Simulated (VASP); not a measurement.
**SrFe2As2: what a Hubbard U does to the moments**

How do the moments of SrFe2As2 change with U? The starting structure is a measured crystal structure from the Crystallography Open Database. The reference starts from antiferromagnetic moments, in one pattern that fits into this cell.

Method: Kohn-Sham DFT with plane waves and PAW; PBEsol, PBEsol+U (Fe d 1 eV), PBEsol+U (Fe d 2 eV) and PBEsol+U (Fe d 4 eV), in VASP 6.6.1.

## (1) The starting structure

The structure is orthorhombic, space group Fmmm (No. 69). Conventional cell: a = 5.518 Å, b = 5.578 Å, c = 12.296 Å, α = 90.00°, β = 90.00°, γ = 90.00°. Nearest to Sr lie 8 As at 3.24 to 3.27 Å. Nearest to As lie 4 Fe at 2.39 Å and 4 Sr at 3.24 to 3.27 Å. Fe has 4 As at 2.39 Å nearest. Farther neighbours are not listed.

## (2) Run with PBEsol

PBEsol restores the gradient expansion of exchange and is tuned for the cells of solids.

INCAR reads:

```
SYSTEM = SrFe2As2
PREC = Accurate
ENCUT = 400
EDIFF = 1E-07
NELM = 200
ISMEAR = 1
SIGMA = 0.15
LREAL = .FALSE.
ALGO = Normal
GGA = PS
NBANDS = 26
ISPIN = 2
MAGMOM = 0 0 0 3.6 -3.6
LASPH = .TRUE.
LMAXMIX = 4
LORBIT = 11
LWAVE = .FALSE.
LCHARG = .FALSE.
KPAR = 8
```

POSCAR reads:

```
SrFe2As2
1.0
    0.0000000000      2.7891500000      6.1482500000
    2.7587500000      0.0000000000      6.1482500000
    2.7587500000      2.7891500000      0.0000000000
Sr As Fe
1 2 2
Direct
    0.0000000000      0.0000000000      0.0000000000
    0.6388000000      0.6388000000      0.3612000000
    0.3612000000      0.3612000000      0.6388000000
    0.2500000000      0.2500000000      0.2500000000
    0.7500000000      0.7500000000      0.7500000000
```

KPOINTS reads:

```
Automatic mesh
0
Gamma
8 8 8
0 0 0
```

PAW data sets: Sr_sv, As and Fe (PBE family, release 64).

On the command line:

```console
> mpirun -np 8 vasp_std
```

What it wrote:

```text
[banner, memory and clock lines left out]
running    8 mpi-ranks, on    1 nodes
 distrk:  each k-point on    1 cores,    8 groups
 distr:  one band on    1 cores,    1 groups

 POSCAR found type information on POSCAR SrAsFe
 POSCAR found :  3 types and       5 ions
|                                                                             |
|           W    W    AA    RRRRR   N    N  II  N    N   GGGG   !!!           |
|           W    W   A  A   R    R  NN   N  II  NN   N  G    G  !!!           |
|           W    W  A    A  R    R  N N  N  II  N N  N  G       !!!           |
|           W WW W  AAAAAA  RRRRR   N  N N  II  N  N N  G  GGG   !            |
|           WW  WW  A    A  R   R   N   NN  II  N   NN  G    G                |
|           W    W  A    A  R    R  N    N  II  N    N   GGGG   !!!           |
|                                                                             |
|     For optimal performance we recommend to set                             |
|       NCORE = 2 up to number-of-cores-per-socket                            |
|     NCORE specifies how many cores store one orbital (NPAR=cpu/NCORE).      |
|     This setting can greatly improve the performance of VASP for DFT.       |
|     The default, NCORE=1 might be grossly inefficient on modern             |
|     multi-core architectures or massively parallel machines. Do your        |
|     Unfortunately you need to use the default for GW and RPA                |
|     calculations (for HF NCORE is supported but not extensively tested      |
|     yet).                                                                   |
|                                                                             |

|                                                                             |
|               ----> ADVICE to this user running VASP <----                  |
|                                                                             |
|     You enforced a specific xc type in the INCAR file but a different       |
|     [... a line on the potential file left out ...]
|     I HOPE YOU KNOW WHAT YOU ARE DOING!                                     |
|                                                                             |

 LDA part: xc-table for (Slater+PW92), standard interpolation
 POSCAR, INCAR and KPOINTS ok, starting setup
 FFT: planning ... GRIDC
 FFT: planning ... GRID_SOFT
 FFT: planning ... GRID
 WAVECAR not read
 entering main loop
       N       E                     dE             d eps       ncg     rms          rms(c)
DAV:   1     0.241418291689E+03    0.24142E+03   -0.13124E+04  9880   0.113E+03
DAV:   2    -0.149513200471E+02   -0.25637E+03   -0.24614E+03  9886   0.302E+02
DAV:   3    -0.353019846349E+02   -0.20351E+02   -0.19735E+02 12986   0.922E+01
DAV:   4    -0.363411228218E+02   -0.10391E+01   -0.10295E+01 16438   0.201E+01
DAV:   5    -0.363784721985E+02   -0.37349E-01   -0.37301E-01 14768   0.299E+00    0.286E+01
DAV:   6    -0.486573450066E+02   -0.12279E+02   -0.11244E+02 13898   0.126E+02    0.468E+01
DAV:   7    -0.323526212790E+02    0.16305E+02   -0.56893E+01 12762   0.102E+02    0.696E+00
DAV:   8    -0.327536139164E+02   -0.40099E+00   -0.56764E+00 12992   0.120E+01    0.661E+00
DAV:   9    -0.325827680308E+02    0.17085E+00   -0.80374E-01 16812   0.851E+00    0.319E+00
DAV:  10    -0.325856268164E+02   -0.28588E-02   -0.54941E-02 12500   0.132E+00    0.199E+00
DAV:  11    -0.325881436653E+02   -0.25168E-02   -0.15643E-02 15484   0.133E+00    0.102E+00
DAV:  12    -0.325847857008E+02    0.33580E-02   -0.79954E-03 16142   0.108E+00    0.273E-01
DAV:  13    -0.325850512704E+02   -0.26557E-03   -0.20186E-03 15112   0.384E-01    0.237E-01
DAV:  14    -0.325851709803E+02   -0.11971E-03   -0.38787E-04 16592   0.219E-01    0.161E-01
DAV:  15    -0.325852959576E+02   -0.12498E-03   -0.33661E-04 15720   0.219E-01    0.117E-01
DAV:  16    -0.325853337939E+02   -0.37836E-04   -0.23046E-04 15506   0.201E-01    0.475E-02
DAV:  17    -0.325853386524E+02   -0.48585E-05   -0.98355E-05 16334   0.119E-01    0.715E-03
DAV:  18    -0.325853390303E+02   -0.37794E-06   -0.84866E-06 12064   0.181E-02    0.638E-03
DAV:  19    -0.325853389467E+02    0.83607E-07   -0.44068E-07 10026   0.627E-03
   1 F= -.32585339E+02 E0= -.32587127E+02  d E =0.536280E-02  mag=     0.0000
```

Run time: 51 s. Hardware: 8 MPI ranks of Intel Xeon 6975P-C (Granite Rapids), shared host; peak memory 3.9 GiB; 6.7 min of CPU time.

The logs omit lines about the potential files and the build; timing stands in the text.

OUTCAR, selected parts (step 2):

```text
ion  position               nearest neighbor table
   1  0.000  0.000  0.000-   2 3.24   2 3.24   3 3.24   3 3.24   3 3.27   2 3.27   2 3.27   3 3.27
                             4 3.65   5 3.65   5 3.65   4 3.65   5 3.65   4 3.65   5 3.65   4 3.65
   2  0.639  0.639  0.361-   4 2.39   4 2.39   5 2.39   5 2.39   1 3.24   1 3.24   1 3.27   1 3.27

  LATTYP: Found a face centered orthorhombic cell.
 ALAT       =     5.5175000000
 B/A-ratio  =     1.0110194835
 C/A-ratio  =     2.2286361577

 Subroutine GETGRP returns: Found  8 space group operations
 (whereof  8 operations were pure point group operations)

The static configuration has the point symmetry D_2h.

 Found     95 irreducible k-points:

   k-points           NKPTS =     95   k-points in BZ     NKDIM =     95   number of bands    NBANDS=     26

   dimension x,y,z NGX =    48 NGY =   48 NGZ =   28
   dimension x,y,z NGXF=    96 NGYF=   96 NGZF=   56

   ENCUT  =  400.0 eV  29.40 Ry    5.42 a.u.  11.01 10.99  6.40*2*pi/ulx,y,z

   NELECT =      36.0000    total number of electrons

 k-points in reciprocal lattice and weights: Automatic mesh
   0.00000000  0.00000000  0.00000000       0.002
   0.12500000  0.00000000  0.00000000       0.016
   0.25000000  0.00000000  0.00000000       0.016
   0.37500000 -0.00000000  0.00000000       0.016
   0.50000000  0.00000000  0.00000000       0.008
   0.12500000  0.12500000  0.00000000       0.004
   0.25000000  0.12500000  0.00000000       0.016
   0.37500000  0.12500000  0.00000000       0.016
   0.50000000  0.12500000  0.00000000       0.016
[...]
-0.12500000  0.37500000  0.50000000       0.004
   0.00000000  0.50000000  0.50000000       0.002

 average (electrostatic) potential at core
       1 -36.3455       2 -49.2800       3 -49.2800       4 -43.9446       5 -43.9446

 E-fermi :   4.9620

 spin component 1
 k-point     1 :       0.0000    0.0000    0.0000
  band No.  band energies     occupation
    ...
     14       3.3390      1.00000
     15       4.6087      1.00216
     16       4.7892      1.03457
     17       4.7929      1.03379
     18       4.8106      1.02612
     19       5.6334     -0.00000
     20       5.6491     -0.00000
     21       7.2172     -0.00000
     22       7.2399     -0.00000
     23       7.3211     -0.00000
    ...

 k-point     2 :       0.1250    0.0000    0.0000
  band No.  band energies     occupation
    ...
     14       3.3715      1.00000
     15       4.3928      1.00000
     16       4.6338      1.00416
     17       4.6974      1.01583
     18       4.8451      0.98471
     19       5.5682     -0.00000
     20       5.7026     -0.00000
     21       6.8812     -0.00000
     22       7.0030     -0.00000
     23       7.5154     -0.00000
    ...

 k-point     3 :       0.2500    0.0000    0.0000
  band No.  band energies     occupation
    ...
     14       3.3691      1.00000
     15       3.9839      1.00000
     16       4.4363      1.00000
     17       4.4553      1.00001
     18       4.8458      0.98333
     19       5.3256     -0.00162
     20       5.9014     -0.00000
     21       6.6449     -0.00000
     22       7.0207     -0.00000
     23       7.5321     -0.00000
    ...

 k-point     4 :       0.3750   -0.0000    0.0000
  band No.  band energies     occupation
    ...
     14       3.2894      1.00000
     15       3.6752      1.00000
     16       4.0940      1.00000
     17       4.2739      1.00000
     18       4.7630      1.03407
     19       5.3195     -0.00192
     20       5.9600     -0.00000
     21       6.5167     -0.00000
     22       6.7152     -0.00000
     23       7.9139     -0.00000
    ...

 k-point     5 :       0.5000    0.0000    0.0000
  band No.  band energies     occupation
    ...
     14       3.4705      1.00000
     15       3.4818      1.00000
     16       3.8280      1.00000
     17       4.2281      1.00000
     18       4.7006      1.01672
     19       5.4934     -0.00000
     20       5.8966     -0.00000
     21       6.1040     -0.00000
     22       6.9782     -0.00000
     23       7.7791     -0.00000
    ...

 k-point     6 :       0.1250    0.1250    0.0000
  band No.  band energies     occupation
    ...
     14       3.3467      1.00000
     15       4.5247      1.00015
     16       4.8054      1.02912
     17       4.8085      1.02743
     18       4.8104      1.02625
     19       5.6335     -0.00000
     20       5.7740     -0.00000
     21       6.9485     -0.00000
     22       7.2317     -0.00000
     23       7.2439     -0.00000
    ...

  Total       -2.5818110     -3.2414092     -3.9418864     -0.0000000      0.0000000      0.0000000
  in kB      -43.7189066    -54.8881649    -66.7496442     -0.0000000      0.0000000      0.0000000
  external PRESSURE =     -55.1189052 kB  Pullay stress =       0.0000000 kB

  energy-cutoff  :      400.00
  volume of cell :       94.62
      direct lattice vectors                 reciprocal lattice vectors
     0.000000000  2.789150000  6.148250000    -0.181241504  0.179266085  0.081323954
     2.758750000  0.000000000  6.148250000     0.181241504 -0.179266085  0.081323954
     2.758750000  2.789150000  0.000000000     0.181241504  0.179266085 -0.081323954

 POSITION                                       TOTAL-FORCE (eV/Angst)
 -----------------------------------------------------------------------------------
      0.00000      0.00000      0.00000         0.000000      0.000000      0.000000
      2.75875      2.78915      7.85500         0.000000      0.000000      1.057273
      2.75875      2.78915      4.44150         0.000000      0.000000     -1.057273
      1.37938      1.39457      3.07412         0.000000     -0.000000      0.000000
      4.13813      4.18372      9.22237        -0.000000      0.000000     -0.000000
 -----------------------------------------------------------------------------------
    total drift:                                0.000000     -0.000000      0.000000

  FREE ENERGIE OF THE ION-ELECTRON SYSTEM (eV)
  ---------------------------------------------------
  free  energy   TOTEN  =       -32.5853389467 eV

  energy  without entropy=      -32.5907017471  energy(sigma->0) =      -32.58712655

 total charge
# of ion       s       p       d       tot
------------------------------------------
    1        2.007   5.734   0.233   7.974
    2        1.210   1.581   0.063   2.854
    3        1.210   1.581   0.063   2.854
    4        0.389   0.460   6.365   7.214
    5        0.389   0.460   6.365   7.214
--------------------------------------------------
tot          5.205   9.815  13.089  28.110

 magnetization (x)
# of ion       s       p       d       tot
------------------------------------------
    1        0.000   0.000   0.000   0.000
    2        0.000   0.000   0.000   0.000
    3        0.000   0.000   0.000   0.000
    4        0.021   0.035   1.674   1.730
    5       -0.021  -0.035  -1.674  -1.730
--------------------------------------------------
tot          0.000   0.000   0.000   0.000

[... 1 further part left out ...]
```

The PAW data sets were made with PBE, which is usual practice but a small mismatch for other functionals. At this level the cell is under a tension of 5.5 GPa, so at these settings it is away from equilibrium.

PBEsol: the moments inside the Fe spheres have a mean size of 1.73 μB, and the cell carries 0.00 μB, with no gap.

## (3) Run with PBEsol+U (Fe d 1 eV)

The U is chosen by hand, not computed for this crystal, and pushes the named shell towards whole occupations. Against step 2 the input has LDAU = .TRUE., LDAUTYPE = 2, LDAUL = -1 -1 2, LDAUU = 0 0 1, LDAUJ = 0 0 0 and LDAUPRINT = 1.

Edit INCAR of step 2 so:

```diff
@@ -13,2 +13,8 @@
 MAGMOM = 0 0 0 3.6 -3.6
+LDAU = .TRUE.
+LDAUTYPE = 2
+LDAUL = -1 -1 2
+LDAUU = 0 0 1
+LDAUJ = 0 0 0
+LDAUPRINT = 1
 LASPH = .TRUE.
```

POSCAR is that of step 2.

KPOINTS is that of step 2.

On the command line:

```console
> mpirun -np 8 vasp_std
```

What it wrote:

```text
[banner, memory and clock lines left out]
running    8 mpi-ranks, on    1 nodes
[...]
[... a notice as in an earlier step ...]

 [... a notice as in an earlier step ...]

 LDA part: xc-table for (Slater+PW92), standard interpolation
 POSCAR, INCAR and KPOINTS ok, starting setup
[...]
entering main loop
       N       E                     dE             d eps       ncg     rms          rms(c)
DAV:   1     0.243001553889E+03    0.24300E+03   -0.13148E+04  9880   0.114E+03
DAV:   2    -0.130024895041E+02   -0.25600E+03   -0.24611E+03  9886   0.301E+02
DAV:   3    -0.334707884986E+02   -0.20468E+02   -0.19894E+02 12880   0.934E+01
DAV:   4    -0.345100353255E+02   -0.10392E+01   -0.10294E+01 16510   0.200E+01
[...]
DAV:  22    -0.306850163631E+02    0.34063E-06   -0.88669E-07  7998   0.762E-03    0.164E-03
DAV:  23    -0.306850161723E+02    0.19085E-06   -0.10407E-07  6878   0.282E-03    0.107E-03
DAV:  24    -0.306850161343E+02    0.37966E-07   -0.27369E-08  5724   0.174E-03
   1 F= -.30685016E+02 E0= -.30685454E+02  d E =0.131493E-02  mag=    -0.0000
```

Run time: 65 s. Hardware: 8 MPI ranks; peak memory 3.9 GiB; 8.5 min of CPU time.

Parts of OUTCAR (step 3):

```text
  Total       -0.8847587     -1.4337035     -2.4154960      0.0000000      0.0000000      0.0000000
  in kB      -14.9819964    -24.2775137    -40.9026241      0.0000000      0.0000000      0.0000000
  external PRESSURE =     -26.7207114 kB  Pullay stress =       0.0000000 kB

 POSITION                                       TOTAL-FORCE (eV/Angst)
 -----------------------------------------------------------------------------------
      0.00000      0.00000      0.00000        -0.000000      0.000000      0.000000
      2.75875      2.78915      7.85500        -0.000000      0.000000      0.578164
      2.75875      2.78915      4.44150        -0.000000      0.000000     -0.578164
      1.37938      1.39457      3.07412        -0.000000      0.000000      0.000000
      4.13813      4.18372      9.22237         0.000000     -0.000000      0.000000
 -----------------------------------------------------------------------------------
    total drift:                                0.000000     -0.000000      0.000000

  FREE ENERGIE OF THE ION-ELECTRON SYSTEM (eV)
  ---------------------------------------------------
  free  energy   TOTEN  =       -30.6850161343 eV

  energy  without entropy=      -30.6863310625  energy(sigma->0) =      -30.68545444

 magnetization (x)
# of ion       s       p       d       tot
------------------------------------------
    1        0.000   0.000   0.000   0.000
    2        0.000   0.000   0.000   0.000
    3        0.000   0.000   0.000   0.000
    4        0.028   0.048   2.204   2.280
    5       -0.028  -0.048  -2.204  -2.280
--------------------------------------------------
tot          0.000   0.000   0.000   0.000

[... 2 parts as in an earlier step ...]

[... 1 further part left out ...]
[key lines of the parts left out:]
E-fermi :   5.0694
```

PBEsol+U (Fe d 1 eV): the moments inside the Fe spheres have a mean size of 2.28 μB, and the cell carries 0.00 μB, with no gap.

## (4) Run with PBEsol+U (Fe d 2 eV)

Against step 2 the input has LDAU = .TRUE., LDAUTYPE = 2, LDAUL = -1 -1 2, LDAUU = 0 0 2, LDAUJ = 0 0 0 and LDAUPRINT = 1.

Edit INCAR of step 3 so:

```diff
@@ -16,3 +16,3 @@
 LDAUL = -1 -1 2
-LDAUU = 0 0 1
+LDAUU = 0 0 2
 LDAUJ = 0 0 0
```

POSCAR is that of step 3.

KPOINTS is that of step 3.

On the command line:

```console
> mpirun -np 8 vasp_std
```

What it wrote:

```text
[... set-up lines as in an earlier step ...]
 entering main loop
       N       E                     dE             d eps       ncg     rms          rms(c)
DAV:   1     0.244371332996E+03    0.24437E+03   -0.13173E+04  9880   0.114E+03
DAV:   2    -0.111651743928E+02   -0.25554E+03   -0.24601E+03  9884   0.300E+02
DAV:   3    -0.318156430428E+02   -0.20650E+02   -0.20113E+02 12770   0.948E+01
DAV:   4    -0.328407040863E+02   -0.10251E+01   -0.10162E+01 16388   0.200E+01
[...]
DAV:  21    -0.290550659484E+02   -0.66373E-06   -0.42719E-07  7324   0.529E-03    0.777E-04
DAV:  22    -0.290550660970E+02   -0.14868E-06   -0.24929E-07  6918   0.295E-03    0.563E-04
DAV:  23    -0.290550660251E+02    0.71932E-07   -0.34422E-08  5722   0.133E-03
   1 F= -.29055066E+02 E0= -.29055382E+02  d E =0.949354E-03  mag=     0.0000
```

Wall time 61 s (8 MPI ranks); peak memory 3.9 GiB.

[end of part 1 of 2]

[Lines on the potential files, build, host, timing and source positions are cut from VASP's logs without a mark.]

[Logs are printed without paths, hosts, clocks, repeated set-up lines and the standing remarks that a program may print on its own settings, such as how far it seeks lower states.]

[Hosts, paths, dates, database ids (printed as entryN), source tags and the programs' standing remarks are cut or masked in the printed files.]
